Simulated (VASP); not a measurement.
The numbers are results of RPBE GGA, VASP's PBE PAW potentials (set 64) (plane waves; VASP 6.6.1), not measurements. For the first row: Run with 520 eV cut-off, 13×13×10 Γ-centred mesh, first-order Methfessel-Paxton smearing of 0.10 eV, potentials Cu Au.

```csv
system,energy (eV/atom)
CuAu (L1_0),-3.0050
Cu atom,-0.2506
Au atom,-0.1911
```

Atoms are spin-polarised in a large box without symmetry, with the spin fixed by Hund's rule, and may not be in the lowest state of each functional; no zero-point energy is added.  Spin-orbit coupling is left out, which shifts such energies by up to tenths of an eV for the heavy elements here.

Q: What is the cohesive energy per atom of CuAu?

A: The references average (1×(-0.2506) + 1×(-0.1911))/2 = -0.2208 eV, so the cohesive energy is -0.2208 − (-3.0050) = 2.784 eV/atom. Measured: 3.743 eV/atom (as given by Niraj K. Nepal et al., Physical Review B (2019), arXiv:1905.09348; from measured formation enthalpy and elemental cohesive energies; zero-point energy not added).
